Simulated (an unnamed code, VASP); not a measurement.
# Cross-check of PbO between VASP and the unnamed code

One calculation is typed for both programs; each brings its own data sets. How far apart do they land? The cell is taken from a series of runs on this material, whose earlier steps may have relaxed, scaled, displaced or heated it; both programs get it as it stands.

Main program and level: unnamed code; plane waves, with VASP 6.6.1 beside it; PBEsol.

**1. The starting structure**

Symmetry: Pbcm, No. 57, orthorhombic system. Conventional cell: a = 5.876 Å, b = 5.476 Å, c = 4.743 Å, α = 90.00°, β = 90.00°, γ = 90.00°. Pb has 4 O at 2.17 to 2.50 Å nearest. Nearest to O lie 4 Pb at 2.17 to 2.50 Å. Farther neighbours and most contacts between anions are not listed.

Structure file:

```cif
data_structure
_symmetry_space_group_name_H-M 'P 1'
_symmetry_Int_Tables_number 1
_cell_length_a 5.8760
_cell_length_b 5.4760
_cell_length_c 4.7430
_cell_angle_alpha 90.000
_cell_angle_beta 90.000
_cell_angle_gamma 90.000
_cell_volume 152.62
loop_
_atom_site_label
_atom_site_type_symbol
_atom_site_fract_x
_atom_site_fract_y
_atom_site_fract_z
_atom_site_occupancy
Pb1 Pb 0.23100 0.01400 0.25000 1
Pb2 Pb 0.76900 0.98600 0.75000 1
Pb3 Pb 0.23100 0.48600 0.75000 1
Pb4 Pb 0.76900 0.51400 0.25000 1
O5 O 0.86800 0.08200 0.25000 1
O6 O 0.13200 0.91800 0.75000 1
O7 O 0.86800 0.41800 0.75000 1
O8 O 0.13200 0.58200 0.25000 1
```

**2. The unnamed code: relaxation of cell and atoms, PBEsol**

The unnamed code runs on its default PAW (the set named soft_2) files.

The relaxed volume is the usual yardstick between codes: in a stiff, nearly cubic crystal its relative difference is about their pressure difference at one cell divided by the bulk modulus.

The input, input.yaml:

```yaml
crystal:
  lattice:
    - [5.876, 0.0, 0.0]
    - [0.0, 5.476, 0.0]
    - [0.0, 0.0, 4.743]
  atoms:
    - { symbol: Pb, position: [0.231, 0.014, 0.25] }
    - { symbol: Pb, position: [0.769, 0.986, 0.75] }
    - { symbol: Pb, position: [0.231, 0.486, 0.75] }
    - { symbol: Pb, position: [0.769, 0.514, 0.25] }
    - { symbol: O, position: [0.868, 0.082, 0.25] }
    - { symbol: O, position: [0.132, 0.918, 0.75] }
    - { symbol: O, position: [0.868, 0.418, 0.75] }
    - { symbol: O, position: [0.132, 0.582, 0.25] }
kpoints:
  mp_grid: { grid: [4, 4, 6] }
hamiltonian:
  xc: pbesol
scf:
  occupations: { method: gaussian, width: 0.02 }
output:
  forces: true
  stress: true
  eigenvalues: true
basis:
  ecutwfc: 570.0
relax:
  adjacent_minimum: "off"
  f_tol: 0.005
  max_steps: 60
  cell: { stress_tol: 0.03 }
```

The run is started by

```bash
dft run input.yaml --threads 4 --pin off --max-ram 16384MiB --backend cpu --events-out ev --progress --plain --runs-dir out
```

Numbers of over 12 decimals in the logs are rounded to 6 here.

What it wrote:

```text
Engine: dft, aarch64-unknown-linux-gnu
Pseudopotentials: kind: paw
Pseudopotential: Pb, paw, valence charge 14, recommended cutoff 420 eV (normal), Pb.paw
Pseudopotential: O, paw, valence charge 6, recommended cutoff 420 eV (normal), O.paw
Functional definition: PBEsol
  exchange = pbesol_x
  correlation = pbesol_c
Crystal: 8 atoms, lattice volume = 152.615 Å³
Basis set: ecut = 570 eV, 4733 PW (Γ), exchange–correlation on 96×90×80 points (8 copies of the dense FFT grid, shifted against one another)
Bands: 48, of which v1, the nominal top of the filled ones, is band 40 counted from 1 (39 counted from 0)
Symmetry: 8 space group operations
Space group: Pbcm (ITA 57), of the structure as read, at distance tolerance 5.3e-5 Å
k-points: 36 of 96
Non-local potential: Pb, projectors of the file, l = 0: 2, l = 1: 2, l = 2: 2, l = 3: 2
Non-local potential: O, projectors of the file, l = 0: 2, l = 1: 2, l = 2: 1
PAW form: soft (Blöchl's): semilocal exchange-correlation on the pseudo side does not see the compensation charge
PAW frozen core: Pb, regenerated for the run's functional, and the local potential with it (the file was generated under x = pbe(κ = 0.804, μ = 0.219515), c = pbe(β = 0.066725))
PAW frozen core: O, regenerated for the run's functional, and the local potential with it (the file was generated under x = pbe(κ = 0.804, μ = 0.219515), c = pbe(β = 0.066725))
PAW one-centre angular grid: Pb, 590 points (default); XC on 64 Gauss nodes
PAW one-centre angular grid: O, 110 points (default); XC on 64 Gauss nodes
Initial density: superposition of atomic densities (neutral atoms: chi_scale 0, normalization atom), corrected by the library's trained network
Initial wavefunctions: pseudopotential atomic-orbital guess
Functional: x = pbesol(κ = 0.804, μ = 0.123457), c = pbesol(β = 0.046)
SCF iter   1: F=—  HF=-49261.414021 eV  |F-HF|=—  |Δ(HF+E_count)|=         —  Δρ=1.40e-2  dr2=2.87e-1  ethr=1.77e-3  ⟨swp⟩=8.1  Hψ=8213  notcnv=0  defer=1
preconditioner: auto → Resta (q_TF=auto, 2.450 Å⁻¹)  ε∞=4.2  [insulator: Δε(μ)=1.769 eV  Ē_g=15.093 eV  σ=0.020 eV  W_gap=1.00  n_scr=34 (ndim 8)  ℏωp=26.9 eV  f_vac=0.005  D(μ)=0.00/eV (n_scr^D=0)  ε∞_Penn≈4.2]
SCF iter   2: F=—  HF=-49261.361896 eV  |F-HF|=—  |Δ(HF+E_count)|=   5.21e-2  Δρ=3.79e-3  dr2=2.51e-2  ethr=3.58e-4  ⟨swp⟩=2.3  Hψ=2546  notcnv=0  defer=121
SCF iter   3: F=—  HF=-49261.357246 eV  |F-HF|=—  |Δ(HF+E_count)|=   4.65e-3  Δρ=7.64e-4  dr2=8.11e-4  ethr=3.13e-5  ⟨swp⟩=2.3  Hψ=2226  notcnv=0  defer=121
SCF iter   4: F=—  HF=-49261.357250 eV  |F-HF|=—  |Δ(HF+E_count)|=   4.72e-6  Δρ=1.16e-4  dr2=2.17e-5  ethr=1.01e-6  ⟨swp⟩=2.2  Hψ=2552  notcnv=0  defer=121
SCF iter   5: F=—  HF=-49261.357189 eV  |F-HF|=—  |Δ(HF+E_count)|=   6.16e-5  Δρ=3.24e-5  dr2=1.70e-6  ethr=2.71e-8  ⟨swp⟩=2.5  Hψ=3038  notcnv=0  defer=121
SCF iter   6: F=-49261.357189 eV  HF=-49261.357189 eV  |F-HF|=1.07e-8  |Δ(HF+E_count)|=   3.37e-7  Δρ=6.06e-6  dr2=7.89e-8  ethr=1.25e-10  ⟨swp⟩=10.6  Hψ=10290  notcnv=0
SCF 1 converged in 6 iterations: F = -49261.357189 eV  dr2 = 7.89e-8
  greatest PAW one-centre occupation: 0.983 electrons in one spin orbital (limit 2), on the Pb atom at site 1 (counted from 0), in its partial waves of l = 2
relax step   1: F+E_penalty+E_count = -49261.35718916 eV  Δ(F+E_penalty+E_count) = +0.000e0 eV  max|allowed force component| = 9.631e-1 eV/Å  Δτ_max = 0.0000 Å  P = -1.804 GPa  Ω = 152.615 Å³  (6 SCF iters, dr2 threshold 1.00e-7 eV, accepted)
[...]
relax step   8: F+E_penalty+E_count = -49261.72657077 eV  Δ(F+E_penalty+E_count) = -2.894e-4 eV  max|allowed force component| = 3.118e-3 eV/Å  Δτ_max = 0.0020 Å  P = +0.001 GPa  Ω = 155.106 Å³  energy of the carried Pulay correction = -1.877e-4 eV  (6 SCF iters, dr2 threshold 7.32e-8 eV, accepted)
[...]
relax step   9: F+E_penalty+E_count = -49261.72677920 eV  Δ(F+E_penalty+E_count) = -2.084e-4 eV  max|allowed force component| = 3.115e-3 eV/Å  Δτ_max = 0.0000 Å  P = +0.001 GPa  Ω = 155.106 Å³  stress off target by 7.94e-3 GPa  SCF on the basis re-selected at this cell (its energy is not comparable with the rows above)  (9 SCF iters)
basis re-selected at this cell: Δ(F+E_penalty+E_count) = -2.084e-4 eV, ΔP = +0.000 GPa vs the last step (what re-selecting the basis moved, of the pressure what is left beyond the Pulay correction that the steps carried, after the strain that the cell walked since its last selection, with what the two solves' SCF thresholds leave and, on support functions, any second-order correction that the steps lacked; it is no m [...]
SCF converged after 9 iterations
Free energy (F): -49261.726779 eV
Harris-Foulkes:  -49261.726779 eV  (|F-HF|=1.46e-11)
Internal energy: -49261.726779 eV  (E = F + TS)
E sigma→0 (E₀):  -49261.726779 eV
Fermi energy:    9.085967 eV
--- Per-component energies (eV) ---
  E_band       = -195.648828
  E_kinetic    = 1850.731909
  E_local      = -6173.220758  (includes V_loc(G=0)·N_el)
  E_nonlocal   = 1605.547058
  E_hartree    = 2454.447524
  E_xc         = -1166.426136
  E_vxc        = -903.506535  (∫ρ·V_xc dr)
  E_paw        = -41632.262265  (= ΣΔE_a)
  E_vpaw       = -1484.097929  (= ΣTr[D̂ρ^β])
  E_aug_tail   = 0.002380  (compensation charges beyond the density's cutoff)
  E_ewald      = -6200.936109
  E_core_change = 0.389618  (= ΣΔE_core)
  E_smearing   = -0.000000  (= −TS)
  E_closure    = -0.000000  (closes the sum)
  Σ components = -49261.726779   (vs F -49261.726779, Δ=0.00e0)
--- Forces (eV/Å), atoms counted from 1 ---
  atom   1  Pb    -0.00004466    -0.00214693     0.00000000
  atom   2  Pb     0.00004466     0.00214693    -0.00000000
  atom   3  Pb    -0.00004466     0.00214693    -0.00000000
  atom   4  Pb     0.00004466    -0.00214693     0.00000000
  atom   5  O     -0.00311485     0.00110939    -0.00000000
  atom   6  O      0.00311485    -0.00110939     0.00000000
  atom   7  O     -0.00311485    -0.00110939     0.00000000
  atom   8  O      0.00311485     0.00110939    -0.00000000
  max |Σ_I F_I| component: 4.34e-18 eV/Å
--- Stress (GPa, compression-positive) ---
        0.007935       0.000000       0.000000
        0.000000      -0.003963       0.000000
        0.000000       0.000000      -0.000936
  P = ⅓ Tr σ = 0.0010 GPa (0.010 kbar)
--- Band table (eV; the first three rows and the last of 36) ---
  k-point 0: bands = [... 36 lower, 6.7396, 6.8599, 7.7370, 8.0199, 11.3483, 11.8285, 12.6861, 13.2601, ... 4 higher]
  k-point 1: bands = [... 36 lower, 6.7496, 7.2394, 7.5322, 8.0227, 11.4081, 12.0079, 12.4964, 13.3431, ... 4 higher]
  k-point 2: bands = [... 36 lower, 7.0891, 7.0942, 7.6122, 8.0176, 11.6344, 12.4323, 12.5420, 12.7859, ... 4 higher]
  k-point 35: bands = [... 36 lower, 7.5156, 7.5156, 7.5156, 7.5156, 10.5041, 10.5041, 10.5041, 10.5041, ... 4 higher]
--- Relaxed structure (8 steps of the walk, 8 accepted, 1 SCFs on fresh bases) ---
  F+E_penalty+E_count = -49261.72677920 eV   max|allowed force component| = 3.115e-3 eV/Å   (the final SCF, on the basis selected at the relaxed cell)
  cell:  # Å, volume = 155.1064 Å³
    - [5.943204, 0.0, 0.0]
    - [0.0, 5.538216, 0.0]
    - [0.0, 0.0, 4.712368]
  atoms:
    - { symbol: Pb, position: [0.228816, -0.011527, 0.250000] }
    - { symbol: Pb, position: [0.771184, 1.011527, 0.750000] }
    - { symbol: Pb, position: [0.228816, 0.511527, 0.750000] }
    - { symbol: Pb, position: [0.771184, 0.488473, 0.250000] }
    - { symbol: O, position: [0.864975, 0.092271, 0.250000] }
    - { symbol: O, position: [0.135025, 0.907729, 0.750000] }
    - { symbol: O, position: [0.864975, 0.407729, 0.750000] }
    - { symbol: O, position: [0.135025, 0.592271, 0.250000] }
```

It took 65 s on 4 threads of Arm Neoverse V1, shared host; peak memory 0.81 GiB.

In the SCF lines HF is the Harris–Foulkes energy and dr2 the Hartree energy of the density residual, in eV; the loop may stop once dr2 is under the threshold and the program's other checks hold. Hψ counts applications of the Hamiltonian.

(Part 1 of 2 ends here.)

[Lines on the potential files, build, host, timing and source positions are cut from VASP's logs without a mark.]

[Logs are printed without paths, hosts, clocks, repeated set-up lines and the standing remarks that a program may print on its own settings, such as how far it seeks lower states.]

[Hosts, paths, dates, database ids (printed as entryN), source tags and the programs' standing remarks are cut or masked in the printed files.]

[VASP runs that did not converge can be left out without a line of their own.]
